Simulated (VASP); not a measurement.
# ScHg (Pm-3m) in VASP: a series of runs

Runs on ScHg. Level: r2SCAN. Tasks: relaxation of the atoms.

Program: VASP 6.6.1. These are calculated values, not measurements. Logs are shortened: lines on timing, memory, paths and dates and some standing lists are left out, and cuts for length are marked.

**1. The cell of the first run**

The structure is cubic, space group Pm-3m (No. 221). Conventional cell: a = 3.524 Å, b = 3.524 Å, c = 3.524 Å, α = 90.00°, β = 90.00°, γ = 90.00°. Within 4.0 Å of Sc (site symmetry m-3m) lie 8 Hg at 3.05 Å and 6 Sc at 3.52 Å. Hg (site symmetry m-3m) has 8 Sc at 3.05 Å and 6 Hg at 3.52 Å within 4.0 Å.

**2. Relaxation of the atoms, r2SCAN**

Input file POSCAR:

```
ScHg
1.0
    3.5244006200      0.0000000000      0.0000000000
    0.0000000000      3.5244006200      0.0000000000
    0.0000000000      0.0000000000      3.5244006200
Sc Hg
1 1
Direct
    0.5000000000      0.5000000000      0.5000000000
    0.0000000000      0.0000000000      0.0000000000
```

Input file INCAR.step1:

```
SYSTEM = ScHg
PREC = Accurate ; ENCUT = 520
ISMEAR = -1 ; SIGMA = 0.1
LREAL = .False. ; LASPH = .True.
NELM = 60 ; GGA = PE
ALGO = Normal ; EDIFF = 1E-4
LWAVE = .True. ; LCHARG = .False.
```

Input file INCAR.step2:

```
SYSTEM = ScHg
PREC = Accurate ; ENCUT = 520
EDIFF = 1E-6 ; ISMEAR = -1
SIGMA = 0.1 ; LREAL = .False.
LASPH = .True. ; NELM = 60
ALGO = Normal ; ISIF = 2
LWAVE = .False. ; LCHARG = .False.
METAGGA = R2SCAN ; LMIXTAU = .True.
IBRION = 2 ; NSW = 50
EDIFFG = -0.01 ; ISTART = 1
```

Input file KPOINTS:

```
Automatic mesh
0
Gamma
  10 10 10
  0 0 0
```

Potentials or basis: VASP PAW PBE potentials, release 64 (Sc_sv, Hg).

On the command line:

```console
> cat potpaw_PBE.64/Sc_sv/POTCAR potpaw_PBE.64/Hg/POTCAR > POTCAR
> cp INCAR.step1 INCAR
> mpirun -np 1 vasp_std > vasp.out
> cp INCAR.step2 INCAR
> mpirun -np 1 vasp_std > vasp.out
```

OUTCAR:

```text
SYSTEM = ScHg
   PREC = Accurate
   ENCUT = 520
   EDIFF = 1E-6
   ISMEAR = -1
   LREAL = .False.
   LASPH = .True.
   NELM = 60
   ISIF = 2
   METAGGA = R2SCAN
   IBRION = 2
   NSW = 50
   EDIFFG = -0.01
   ISTART = 1

 ion  position               nearest neighbor table
   1  0.500  0.500  0.500-   2 3.05   2 3.05   2 3.05   2 3.05   2 3.05   2 3.05   2 3.05   2 3.05

   2  0.000  0.000  0.000-   1 3.05   1 3.05   1 3.05   1 3.05   1 3.05   1 3.05   1 3.05   1 3.05

  LATTYP: Found a simple cubic cell.
 ALAT       =     3.5244006200

  Lattice vectors:

 A1 = (   3.5244006200,   0.0000000000,   0.0000000000)
 A2 = (   0.0000000000,   3.5244006200,   0.0000000000)
 A3 = (   0.0000000000,   0.0000000000,   3.5244006200)

Analysis of symmetry for initial positions (statically):
=====================================================================
 Subroutine PRICEL returns:
 Original cell was already a primitive cell.

 Routine SETGRP: Setting up the symmetry group for a
 simple cubic supercell.

 Subroutine GETGRP returns: Found 48 space group operations
 (whereof 48 operations were pure point group operations)
 out of a pool of 48 trial point group operations.

The static configuration has the point symmetry O_h .

Analysis of symmetry for dynamics (positions and initial velocities):
=====================================================================
 Subroutine PRICEL returns:
 Original cell was already a primitive cell.

 Routine SETGRP: Setting up the symmetry group for a
 simple cubic supercell.

 Subroutine GETGRP returns: Found 48 space group operations
 (whereof 48 operations were pure point group operations)
 out of a pool of 48 trial point group operations.

The dynamic configuration has the point symmetry O_h .

 Subroutine INISYM returns: Found 48 space group operations
 (whereof 48 operations are pure point group operations),
 and found     1 'primitive' translations

----------------------------------------------------------------------------------------

                                     Primitive cell

  volume of cell :      43.7780

  direct lattice vectors                    reciprocal lattice vectors
     3.524400620  0.000000000  0.000000000     0.283736189  0.000000000  0.000000000
     0.000000000  3.524400620  0.000000000     0.000000000  0.283736189  0.000000000
     0.000000000  0.000000000  3.524400620     0.000000000  0.000000000  0.283736189

  length of vectors
     3.524400620  3.524400620  3.524400620     0.283736189  0.283736189  0.283736189

  position of ions in fractional coordinates (direct lattice)
     0.500000000  0.500000000  0.500000000
     0.000000000  0.000000000  0.000000000

  ion indices of the primitive-cell ions
   primitive index   ion index
                 1           1
                 2           2

----------------------------------------------------------------------------------------

 KPOINTS: Automatic mesh

Automatic generation of k-mesh.
 Grid dimensions read from file:
 generate k-points for:   10   10   10

 Generating k-lattice:

  Cartesian coordinates                     Fractional coordinates (reciprocal lattice)
     0.028373619  0.000000000  0.000000000     0.100000000  0.000000000  0.000000000
     0.000000000  0.028373619  0.000000000     0.000000000  0.100000000  0.000000000
     0.000000000  0.000000000  0.028373619     0.000000000  0.000000000  0.100000000

  Length of vectors
     0.028373619  0.028373619  0.028373619

  Shift w.r.t. Gamma in fractional coordinates (k-lattice)
     0.000000000  0.000000000  0.000000000

 Subroutine IBZKPT returns following result:
 ===========================================

 Found     56 irreducible k-points:

 Following reciprocal coordinates:
            Coordinates               Weight
  0.000000  0.000000  0.000000      1.000000
  0.100000  0.000000  0.000000      6.000000
  0.200000  0.000000  0.000000      6.000000
  0.300000  0.000000  0.000000      6.000000
  0.400000  0.000000  0.000000      6.000000
  0.500000  0.000000  0.000000      3.000000
[... 16 lines left out ...]
  0.200000  0.100000  0.100000     24.000000
  0.300000  0.100000  0.100000     24.000000
 [... further k-points ...]
   k-points           NKPTS =     56   k-points in BZ     NKDIM =     56   number of bands    NBANDS=     15
   number of dos      NEDOS =    301   number of ions     NIONS =      2
   total plane-waves  NPLWV =  21952
   dimension x,y,z NGX =    28 NGY =   28 NGZ =   28
   dimension x,y,z NGXF=    56 NGYF=   56 NGZF=   56
   ions per type =               1   1
   NGX,Y,Z   is equivalent  to a cutoff of  13.21, 13.21, 13.21 a.u.
   NGXF,Y,Z  is equivalent  to a cutoff of  26.42, 26.42, 26.42 a.u.
 SYSTEM =  ScHg
   PREC   = accura    normal or accurate (medium, high low for compatibility)
   ISTART =      1    job   : 0-new  1-cont  2-samecut
   ICHARG =      0    charge: 1-file 2-atom 10-const
   ISPIN  =      1    spin polarized calculation?
   LNONCOLLINEAR =      F non collinear calculations
   LSORBIT =      F    spin-orbit coupling
   LASPH  =      T    aspherical Exc in radial PAW
   ENCUT  =  520.0 eV  38.22 Ry    6.18 a.u.   6.55  6.55  6.55*2*pi/ulx,y,z
   NELM   =     60;   NELMIN=  2; NELMDL=  0     # of ELM steps
   EDIFF  = 0.1E-05   stopping-criterion for ELM
   LREAL  =      F    real-space projection
   EDIFFG = -.1E-01   stopping-criterion for IOM
   NSW    =     50    number of steps for IOM
   IBRION =      2    ionic relax: 0-MD 1-quasi-New 2-CG
   NFREE  =      1    steps in history (QN), initial steepest desc. (CG)
   ISIF   =      2    stress and relaxation
   ISYM   =      2    0-nonsym 1-usesym 2-fastsym
   POTIM  = 0.5000    time-step for ionic-motion
   TEBEG  =    0.0;   TEEND  =   0.0 temperature during run
   PSTRESS=    0.0 pullay stress
   NELECT =      23.0000    total number of electrons
   NUPDOWN=      -1.0000    fix difference up-down
   EMIN   =  10.00;   EMAX   =-10.00  energy-range for DOS
   EFERMI =   0.00;   METHOD = LEGACY
   ISMEAR =    -1;   SIGMA  =   0.10  broadening in eV -4-tet -1-fermi 0-gaus
   EFERMI_NEDOS =   21; number of points for ismear=-14 and -15
   IALGO  =     38    algorithm
   IMIX   =      4    mixing-type and parameters
     AMIX     =   0.40;   BMIX     =  1.00
     AMIX_MAG =   1.60;   BMIX_MAG =  1.00
  volume/ion in A,a.u.               =      21.89       147.71
  Fermi-wavevector in a.u.,A,eV,Ry     =   1.320988  2.496305 23.742289  1.745009
  Thomas-Fermi vector in A             =   2.450774
   LORBIT       =      0    0 simple, 1 ext, 2 COOP (PROOUT), +10 PAW based schemes
   METAGGA = R2SCAN    functional components
   LHFCALC =     F    Hartree Fock is set to
   AEXX    =    0.0000 exact exchange contribution
   IVDW    =     0    specifies the selected vdW correction
   LEPSILON=     F    determine dielectric tensor
   LRPA    =     F    only Hartree local field effects (RPA)
 conjugate gradient relaxation of ions
 non-spin polarized calculation
  energy-cutoff  :      520.00
  volume of cell :       43.78
 maximum number of plane-waves:      1208
 NGX is ok and might be reduce to    28
   NGX = 13   NGY = 13   NGZ = 13

 number of electron      23.0000011 magnetization

 Free energy of the ion-electron system (eV)
  ---------------------------------------------------
  ext. energy  EPLUGINS =         0.00000000
  ---------------------------------------------------
  free energy    TOTEN  =       -61.75580187 eV

  energy without entropy =      -61.69762174  energy(sigma->0) =      -61.72671181

 E-fermi :   4.3548     XC(G=0): -11.6882

 val. band max:        4.3487100328   @ k =   0.2000   0.2000   0.1000
 cond. band min:       4.3750758467   @ k =   0.2000   0.2000   0.0000
 fundamental gap:      0.0263658139
 Fermi energy:         4.3548263692

 k-point     1 :       0.0000    0.0000    0.0000
  band No.  band energies     occupation
      1     -48.0956      2.00000
      2     -25.6923      2.00000
      3     -25.6923      2.00000
      4     -25.6923      2.00000
      5      -4.5981      2.00000
      6      -3.9995      2.00000
      7      -3.9995      2.00000
      8      -3.1735      2.00000
      9      -3.1735      2.00000
     10      -3.1735      2.00000
     11       4.7523      0.03687
     12       4.7523      0.03687
     13       6.8342      0.00000
     14       6.8342      0.00000
     15       6.8342      0.00000

 k-point     2 :       0.1000    0.0000    0.0000
  band No.  band energies     occupation
      1     -48.0948      2.00000
      2     -25.7028      2.00000
      3     -25.6916      2.00000
      4     -25.6916      2.00000
      5      -4.4555      2.00000
      6      -3.9826      2.00000
      7      -3.9348      2.00000
      8      -3.1958      2.00000
      9      -3.1958      2.00000
     10      -3.1665      2.00000
     11       4.6774      0.07638
     12       4.7266      0.04741
     13       6.5526      0.00000
     14       6.5526      0.00000
     15       6.8166      0.00000

 k-point     3 :       0.2000    0.0000    0.0000
  band No.  band energies     occupation
      1     -48.0929      2.00000
      2     -25.7300      2.00000
      3     -25.6898      2.00000
      4     -25.6898      2.00000
      5      -4.1348      2.00000
      6      -3.9380      2.00000
      7      -3.6540      2.00000
      8      -3.2532      2.00000
      9      -3.2532      2.00000
     10      -3.1479      2.00000
     11       4.1832      1.69525
     12       4.6583      0.09179
     13       6.0378      0.00000
     14       6.0378      0.00000
     15       6.7707      0.00000
[... 343 lines left out ...]
 k-point    23 :       0.2000    0.1000    0.1000
  band No.  band energies     occupation
      1     -48.0914      2.00000
      2     -25.7281      2.00000
      3     -25.6994      2.00000
      4     -25.6984      2.00000
      5      -3.9093      2.00000
      6      -3.8476      2.00000
      7      -3.6141      2.00000
      8      -3.2891      2.00000
      9      -3.2515      2.00000
     10      -3.1712      2.00000
     11       4.2648      1.42212
     12       4.6402      0.10900
     13       5.5755      0.00001
     14       5.9571      0.00000
     15       6.5448      0.00000

 k-point    24 :       0.3000    0.1000    0.1000
  band No.  band energies     occupation
      1     -48.0890      2.00000
      2     -25.7609      2.00000
      3     -25.6965      2.00000
      4     -25.6961      2.00000
      5      -3.7981      2.00000
      6      -3.7658      2.00000
      7      -3.4325      2.00000
      8      -3.3634      2.00000
      9      -3.1948      2.00000
     10      -2.7212      2.00000
     11       3.1072      1.99999
     12       4.6320      0.11774
     13       5.4782      0.00003
     14       5.5065      0.00002
     15       6.5810      0.00000

 [... further k-points ...]

------------------------ aborting loop because EDIFF is reached ----------------------------------------

  FORCE on cell =-STRESS in cart. coord.  units (eV):
  Direction    XX          YY          ZZ          XY          YZ          ZX
  --------------------------------------------------------------------------------------
  -------------------------------------------------------------------------------------
  Total       -0.4066732     -0.4066732     -0.4066732     -0.0000000     -0.0000000     -0.0000000
  in kB      -14.8833366    -14.8833366    -14.8833366     -0.0000000     -0.0000000     -0.0000000
  external PRESSURE =     -14.8833366 kB  Pullay stress =       0.0000000 kB

 VOLUME and BASIS-vectors are now :
 -----------------------------------------------------------------------------
  energy-cutoff  :      520.00
  volume of cell :       43.78
      direct lattice vectors                 reciprocal lattice vectors
     3.524400620  0.000000000  0.000000000     0.283736189  0.000000000  0.000000000
     0.000000000  3.524400620  0.000000000     0.000000000  0.283736189  0.000000000
     0.000000000  0.000000000  3.524400620     0.000000000  0.000000000  0.283736189

 POSITION                                       TOTAL-FORCE (eV/Angst)
 -----------------------------------------------------------------------------------
      1.76220      1.76220      1.76220         0.000000      0.000000      0.000000
      0.00000      0.00000      0.00000         0.000000      0.000000      0.000000
 -----------------------------------------------------------------------------------
    total drift:                                0.000000      0.000000      0.000000

  FREE ENERGIE OF THE ION-ELECTRON SYSTEM (eV)
  ---------------------------------------------------
  free  energy   TOTEN  =       -61.7558018726 eV

  energy  without entropy=      -61.6976217375  energy(sigma->0) =      -61.72671181

 reached required accuracy - stopping structural energy minimisation
```

It took 68 s on 1 thread of Intel Xeon Platinum 8488C (Sapphire Rapids), shared host; peak memory 0.19 GiB.

What came out:

```yaml
Free_energy: -61.7558 eV
Pressure_after_relaxing: -1.5 GPa
Band_gap_on_the_k_mesh: zero (an odd number of electrons rules out a gap without spin polarisation)
```

Final structure:
```
Sc Hg
1.0
     3.52440    0.00000    0.00000
     0.00000    3.52440    0.00000
     0.00000    0.00000    3.52440
Sc Hg
1 1
Direct
  0.50000 0.50000 0.50000
  0.00000 0.00000 0.00000
```

Caveat: the relaxation stopped at its first step, so nothing moved; the PAW data sets were made with another functional, which shifts forces and pressure a little; spin-orbit coupling is left out, which moves the levels of the heavy elements.

**3. Relaxation of the atoms, r2SCAN**

This run uses another cell than the first one, of 20.60 Å³/atom.

Input file POSCAR:

```
ScHg
1.0
    3.4538936100      0.0000000000      0.0000000000
    0.0000000000      3.4538936100      0.0000000000
    0.0000000000      0.0000000000      3.4538936100
Sc Hg
1 1
Direct
    0.5000000000      0.5000000000      0.5000000000
    0.0000000000      0.0000000000      0.0000000000
```

Input file INCAR.step1:

```
  PREC = Accurate
  ENCUT = 520
  ISMEAR = -1
  SIGMA = 0.1
  LREAL = False
  LASPH = True
  NELM = 60
  GGA = PE
  ALGO = Normal
  EDIFF = 1E-4
  LWAVE = True
  LCHARG = False
```

Input file INCAR.step2:

```
  PREC = Accurate
  ENCUT = 520
  EDIFF = 1E-6
  ISMEAR = -1
  SIGMA = 0.1
  LREAL = False
  LASPH = True
  NELM = 60
  ALGO = Normal
  ISIF = 2
  LWAVE = False
  LCHARG = False
  METAGGA = R2SCAN
  LMIXTAU = True
  IBRION = 2
  NSW = 50
  EDIFFG = -0.01
  ISTART = 1
```

Input file KPOINTS:

```
Automatic mesh
0
Gamma
  10 10 10
```

Potentials or basis: VASP PAW PBE potentials, release 64 (Sc_sv, Hg).

On the command line:

```console
> cat potpaw_PBE.64/Sc_sv/POTCAR potpaw_PBE.64/Hg/POTCAR > POTCAR
> cp INCAR.step1 INCAR
> mpirun -np 1 vasp_std > vasp.out
> cp INCAR.step2 INCAR
> mpirun -np 1 vasp_std > vasp.out
```

Wall time 99 s (1 thread of Intel Xeon Platinum 8488C (Sapphire Rapids), shared host); peak memory 0.19 GiB.

Results (log left out):

* Free energy: -61.7364 eV
* Pressure after relaxing: 4.1 GPa
* Band gap on the k mesh: zero (an odd number of electrons rules out a gap without spin polarisation)

Final structure:
```
CELL_PARAMETERS angstrom
3.45389 0.00000 0.00000
0.00000 3.45389 0.00000
0.00000 0.00000 3.45389
ATOMIC_POSITIONS crystal
Sc 0.50000 0.50000 0.50000
Hg 0.00000 0.00000 0.00000
```

Levels at points of the mesh, in eV from the Fermi level:
```csv
k point,band 7,band 8,band 9,band 10,band 11,band 12,band 13,band 14,band 15
"(0.00, 0.00, 0.00)",-8.64,-7.69,-7.69,-7.69,0.43,0.43,2.67,2.67,2.67
"(0.50, 0.00, 0.00)",-7.93,-7.93,-7.60,-5.48,-4.19,0.06,0.86,0.86,2.45
"(0.50, 0.50, 0.00)",-8.06,-8.06,-7.15,-4.39,-1.25,-1.25,0.73,2.23,2.23
"(0.50, 0.50, 0.50)",-8.38,-7.13,-7.13,-2.03,-2.03,-2.03,-0.91,3.26,3.26
```

Caveat: the relaxation stopped at its first step, so nothing moved; the PAW data sets were made with another functional, which shifts forces and pressure a little; spin-orbit coupling is left out, which moves the levels of the heavy elements.

The gap in the log of VASP goes by the Fermi energy; the results here count the filled bands.